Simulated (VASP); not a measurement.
# SbPd: cell size against the level of theory

How close do the usual functionals, with and without dispersion, come to the cell of SbPd? The levels: PBEsol, LDA, PBE, r2SCAN and PBEsol + D3(BJ). LASPH is on for some levels and off for others; the table marks which. The start is a cell from a database of measured crystal structures.

Method: PBEsol; plane waves and PAW (Sb, Pd), in the first sound run; inputs show where later runs differ, in VASP 6.6.1.

**1. The structure**

Before any relaxation, the start is as follows. The structure is hexagonal, space group P6_3/mmc (No. 194). The conventional cell has a = 4.075 Å, b = 4.075 Å, c = 5.591 Å, α = 90.00°, β = 90.00°, γ = 120.00°. Nearest to Sb lie 6 Pd at 2.74 Å. Nearest to Pd lie 6 Sb at 2.74 Å and 2 Pd at 2.80 Å. Farther neighbours are not listed.

Structure file:

```cif
data_structure
_symmetry_space_group_name_H-M 'P6_3/mmc'
_symmetry_Int_Tables_number 194
_cell_length_a 4.0753
_cell_length_b 4.0753
_cell_length_c 5.5910
_cell_angle_alpha 90.000
_cell_angle_beta 90.000
_cell_angle_gamma 120.000
_cell_volume 80.42
loop_
_atom_site_label
_atom_site_type_symbol
_atom_site_symmetry_multiplicity
_atom_site_Wyckoff_symbol
_atom_site_fract_x
_atom_site_fract_y
_atom_site_fract_z
_atom_site_occupancy
Sb1 Sb 2 c 0.33333 0.66667 0.25000 1
Pd1 Pd 2 a 0.00000 0.00000 0.00000 1
```

**2. Relaxation with PBEsol**

Properties are meant for the cell that this level of theory prefers, so cell and atoms are relaxed first (ISIF = 3) until forces and stress are small; EDIFFG sets the threshold. PBEsol restores the gradient expansion of exchange and is tuned for the cells of solids.

INCAR

```
SYSTEM = SbPd
PREC = Accurate
ENCUT = 520
EDIFF = 1E-06
NELM = 100
ISMEAR = -1
SIGMA = 0.05
LREAL = .FALSE.
ALGO = Normal
GGA = PS
NBANDS = 21
LORBIT = 11
LWAVE = .FALSE.
LCHARG = .FALSE.
KPAR = 2
IBRION = 2
NSW = 60
ISIF = 3
EDIFFG = -0.01
```

POSCAR

```
SbPd
1.0
    4.0753000000      0.0000000000      0.0000000000
   -2.0376500000      3.5293133280      0.0000000000
    0.0000000000      0.0000000000      5.5910000000
Sb Pd
2 2
Direct
    0.3333333333      0.6666666667      0.2500000000
    0.6666666667      0.3333333333      0.7500000000
    0.0000000000      0.0000000000      0.0000000000
    0.0000000000      0.0000000000      0.5000000000
```

KPOINTS

```
Automatic mesh
0
Gamma
6 6 4
0 0 0
```

The projector-augmented-wave data sets are Sb and Pd (PBE family, release 64).

Launch:

```sh
> mpirun -np 2 vasp_std
```

The log of the run:

```text
[banner, memory and clock lines left out]
running    2 mpi-ranks, on    1 nodes
 distrk:  each k-point on    1 cores,    2 groups
 distr:  one band on    1 cores,    1 groups

 POSCAR found type information on POSCAR SbPd
 POSCAR found :  2 types and       4 ions
|                                                                             |
|               ----> ADVICE to this user running VASP <----                  |
|                                                                             |
|     You enforced a specific xc type in the INCAR file but a different       |
|     [... a line on the potential file left out ...]
|     I HOPE YOU KNOW WHAT YOU ARE DOING!                                     |
|                                                                             |

 LDA part: xc-table for (Slater+PW92), standard interpolation
 POSCAR, INCAR and KPOINTS ok, starting setup
 FFT: planning ... GRIDC
 FFT: planning ... GRID_SOFT
 FFT: planning ... GRID
 WAVECAR not read
 entering main loop
       N       E                     dE             d eps       ncg     rms          rms(c)
DAV:   1     0.172619443050E+03    0.17262E+03   -0.12649E+04   882   0.125E+03
DAV:   2    -0.165100316554E+02   -0.18913E+03   -0.17925E+03   995   0.258E+02
DAV:   3    -0.233204215793E+02   -0.68104E+01   -0.66349E+01  1069   0.525E+01
DAV:   4    -0.234049425631E+02   -0.84521E-01   -0.84457E-01   972   0.617E+00
DAV:   5    -0.234066498999E+02   -0.17073E-02   -0.17072E-02  1032   0.930E-01    0.104E+01
DAV:   6    -0.230495229364E+02    0.35713E+00   -0.17561E+00   927   0.124E+01    0.491E+00
DAV:   7    -0.229503302169E+02    0.99193E-01   -0.32637E-01   932   0.577E+00    0.317E+00
DAV:   8    -0.229153978604E+02    0.34932E-01   -0.11041E-01   967   0.274E+00    0.276E-01
DAV:   9    -0.229148827921E+02    0.51507E-03   -0.25389E-03   957   0.343E-01    0.206E-01
DAV:  10    -0.229146752476E+02    0.20754E-03   -0.94833E-04   952   0.205E-01    0.286E-02
DAV:  11    -0.229146665535E+02    0.86940E-05   -0.58563E-05  1045   0.690E-02    0.149E-02
DAV:  12    -0.229146680864E+02   -0.15328E-05   -0.43318E-06   949   0.145E-02    0.910E-03
DAV:  13    -0.229146672969E+02    0.78944E-06   -0.35286E-07   551   0.422E-03
   1 F= -.22914667E+02 E0= -.22909140E+02  d E =-.229147E+02
 curvature:   0.00 expect dE= 0.000E+00 dE for cont linesearch  0.000E+00
 trial: gam= 0.00000 g(F)=  0.208E-47 g(S)=  0.143E-03 ort = 0.000E+00 (trialstep = 0.100E+01)
 search vector abs. value=  0.143E-03
 bond charge predicted
       N       E                     dE             d eps       ncg     rms          rms(c)
DAV:   1    -0.229158508467E+02   -0.11828E-02   -0.20710E-02   942   0.125E+00    0.237E-01
DAV:   2    -0.229149420943E+02    0.90875E-03   -0.63176E-03   917   0.793E-01    0.103E-01
DAV:   3    -0.229147124270E+02    0.22967E-03   -0.60574E-04   947   0.255E-01    0.386E-02
DAV:   4    -0.229146792088E+02    0.33218E-04   -0.12555E-04   935   0.572E-02    0.999E-03
DAV:   5    -0.229146779605E+02    0.12483E-05   -0.70176E-06   937   0.235E-02    0.879E-03
DAV:   6    -0.229146776804E+02    0.28010E-06   -0.10724E-06   511   0.889E-03
   2 F= -.22914678E+02 E0= -.22909081E+02  d E =-.103835E-04
 trial-energy change:   -0.000010  1 .order   -0.000030   -0.000143    0.000083
 step:   0.5026(harm=  0.6327)  dis= 0.00000  next Energy=   -22.914701 (dE=-0.334E-04)
 bond charge predicted
       N       E                     dE             d eps       ncg     rms          rms(c)
DAV:   1    -0.229149889084E+02   -0.31095E-03   -0.51751E-03   917   0.628E-01    0.118E-01
DAV:   2    -0.229147616592E+02    0.22725E-03   -0.15666E-03   922   0.395E-01    0.508E-02
DAV:   3    -0.229147074589E+02    0.54200E-04   -0.14848E-04   937   0.127E-01    0.186E-02
DAV:   4    -0.229147018812E+02    0.55776E-05   -0.30863E-05   945   0.284E-02    0.503E-03
DAV:   5    -0.229147017210E+02    0.16025E-06   -0.15882E-06   583   0.115E-02
   3 F= -.22914702E+02 E0= -.22909140E+02  d E =-.344241E-04
 curvature:  -0.28 expect dE=-0.896E-05 dE for cont linesearch -0.398E-06
 trial: gam= 0.12631 g(F)=  0.156E-48 g(S)=  0.324E-04 ort = 0.143E-04 (trialstep = 0.901E+00)
 search vector abs. value=  0.383E-04
 reached required accuracy - stopping structural energy minimisation
```

Wall time 16 s (2 MPI ranks of Intel Xeon 6975P-C (Granite Rapids), shared host); peak memory 0.4 GiB.

The logs omit lines about the potential files and the build; timing stands in the text.

OUTCAR, selected parts (step 2):

```text
ion  position               nearest neighbor table
   1  0.333  0.667  0.250-   3 2.74   4 2.74   3 2.74   4 2.74   3 2.74   4 2.74   2 3.65   2 3.65
                             2 3.65   2 3.65   2 3.65   2 3.65
   2  0.667  0.333  0.750-   3 2.74   4 2.74   3 2.74   4 2.74   3 2.74   4 2.74   1 3.65   1 3.65
                             1 3.65   1 3.65   1 3.65   1 3.65
   3  0.000  0.000  0.000-   1 2.74   2 2.74   1 2.74   2 2.74   2 2.74   1 2.74   4 2.80   4 2.80

  LATTYP: Found a hexagonal cell.
 ALAT       =     4.0753000000
 C/A-ratio  =     1.3719235394

 Subroutine GETGRP returns: Found 24 space group operations
 (whereof 12 operations were pure point group operations)

The static configuration has the point symmetry D_3d.
 The point group associated with its full space group is D_6h.

 Found     21 irreducible k-points:

   k-points           NKPTS =     21   k-points in BZ     NKDIM =     21   number of bands    NBANDS=     21

   dimension x,y,z NGX =    30 NGY =   30 NGZ =   42
   dimension x,y,z NGXF=    60 NGYF=   60 NGZF=   84

   ENCUT  =  520.0 eV  38.22 Ry    6.18 a.u.   7.58  7.58 10.40*2*pi/ulx,y,z

   NELECT =      30.0000    total number of electrons

 k-points in reciprocal lattice and weights: Automatic mesh
   0.00000000  0.00000000  0.00000000       0.007
   0.16666667  0.00000000  0.00000000       0.042
   0.33333333 -0.00000000  0.00000000       0.042
   0.50000000  0.00000000  0.00000000       0.021
   0.16666667  0.16666667  0.00000000       0.042
   0.33333333  0.16666667  0.00000000       0.083
   0.33333333  0.33333333  0.00000000       0.014
   0.00000000  0.00000000  0.25000000       0.014
   0.16666667  0.00000000  0.25000000       0.083
[...]
0.33333333  0.16666667  0.50000000       0.083
   0.33333333  0.33333333  0.50000000       0.014

 average (electrostatic) potential at core
       1 -83.3170       2 -83.3170       3 -71.4712       4 -71.4712

 E-fermi :   9.4472

 k-point     1 :       0.0000    0.0000    0.0000
  band No.  band energies     occupation
    ...
      9       6.0519      2.00000
     10       6.0519      2.00000
     11       7.0888      2.00000
     12       7.0888      2.00000
     13       9.3587      1.70905
     14      10.0533      0.00001
     15      10.0533      0.00001
     16      12.1323      0.00000
     17      12.5593      0.00000
     18      12.6541      0.00000
    ...

 k-point     2 :       0.1667    0.0000    0.0000
  band No.  band energies     occupation
    ...
     11       7.0476      2.00000
     12       7.0918      2.00000
     13       8.4416      2.00000
     14       9.1989      1.98618
     15       9.3661      1.67022
     16      11.0769      0.00000
     17      12.2091      0.00000
     18      12.7770      0.00000
     19      13.8763      0.00000
     20      15.5641      0.00000
    ...

 k-point     3 :       0.3333   -0.0000    0.0000
  band No.  band energies     occupation
    ...
     11       6.9480      2.00000
     12       6.9800      2.00000
     13       7.1031      2.00000
     14       8.0398      2.00000
     15       8.4755      2.00000
     16       9.5872      0.11475
     17      11.5049      0.00000
     18      13.2416      0.00000
     19      13.7303      0.00000
     20      15.1220      0.00000
    ...

  Total       -0.0312420     -0.0312420      0.0270714      0.0000000      0.0000000      0.0000000
  in kB       -0.6218785     -0.6218785      0.5388615      0.0000000      0.0000000      0.0000000
  external PRESSURE =      -0.2349652 kB  Pullay stress =       0.0000000 kB

  energy-cutoff  :      520.00
  volume of cell :       80.49
      direct lattice vectors                 reciprocal lattice vectors
     4.075929274  0.000000000  0.000000000     0.245342824  0.141648746  0.000000000
    -2.037964637  3.529858295 -0.000000000    -0.000000000  0.283297491  0.000000000
     0.000000000  0.000000000  5.594480988    -0.000000000  0.000000000  0.178747591

 POSITION                                       TOTAL-FORCE (eV/Angst)
 -----------------------------------------------------------------------------------
     -0.00000      2.35324      1.39862         0.000000      0.000000      0.000000
      2.03796      1.17662      4.19586        -0.000000     -0.000000      0.000000
      0.00000      0.00000      5.59448         0.000000      0.000000      0.000000
      0.00000      0.00000      2.79724         0.000000      0.000000      0.000000
 -----------------------------------------------------------------------------------
    total drift:                               -0.000000      0.000000     -0.000000

  FREE ENERGIE OF THE ION-ELECTRON SYSTEM (eV)
  ---------------------------------------------------
  free  energy   TOTEN  =       -22.9147017210 eV

  energy  without entropy=      -22.9035784732  energy(sigma->0) =      -22.90914010

 reached required accuracy - stopping structural energy minimisation

 total charge
# of ion       s       p       d       tot
------------------------------------------
    1        1.152   1.171   0.062   2.385
    2        1.152   1.171   0.062   2.385
    3        0.481   0.528   8.604   9.613
    4        0.481   0.528   8.604   9.613
--------------------------------------------------
tot          3.267   3.398  17.331  23.996

[... 3 further parts left out ...]
```

CONTCAR:

```
SbPd
   1.00000000000000
     4.0759292735471107    0.0000000000000000    0.0000000000000000
    -2.0379646367735553    3.5298582948777071   -0.0000000000000000
     0.0000000000000000    0.0000000000000000    5.5944809879946904
  Sb              Pd
     2     2
Direct
     0.3333333332999970    0.6666666667000030    0.2500000000000000
     0.6666666667000030    0.3333333332999970    0.7500000000000000
     0.0000000000000000    0.0000000000000000    1.0000000000000000
     0.0000000000000000    0.0000000000000000    0.5000000000000000
```

The k-mesh is coarse for a metal. The PAW data sets were made with PBE, which is usual practice but a small mismatch for other functionals. The run keeps the 24 symmetry operations of its start, so it cannot find a distortion of lower symmetry.

Little changed from the start: no atom moved by 0.005 Å and no cell edge by 0.1 %.

Numbers from this step:

```
electrons                       : 30
bands                           : 21
irreducible k-points            : 21
symmetry operations             : 24
free energy (TOTEN)             : -22.91 eV
energy at zero smearing         : -22.91 eV
Fermi energy                    : 9.447 eV
pressure                        : -0.02350 GPa
metallic                        : yes
SCF cycles over all ionic steps : 24
```

It ends with forces that vanish by symmetry and a pressure of -0.02 GPa. The volume lies +0.1 % from that of the database's start. The conventional cell has a = 4.076 and c = 5.594 Å.

(Continued in part 2 of 3.)

[Lines on the potential files, build, host, timing and source positions are cut from VASP's logs without a mark.]

[Logs are printed without paths, hosts, clocks, repeated set-up lines and the standing remarks that a program may print on its own settings, such as how far it seeks lower states.]

[Hosts, paths, dates, database ids (printed as entryN), source tags and the programs' standing remarks are cut or masked in the printed files.]

[A measured line is paired with the nearest computed mode of its activity, which favours agreement.]

[In band tables of VASP the shares of atoms and orbitals are scaled to a sum of 1 inside the atoms' spheres.]
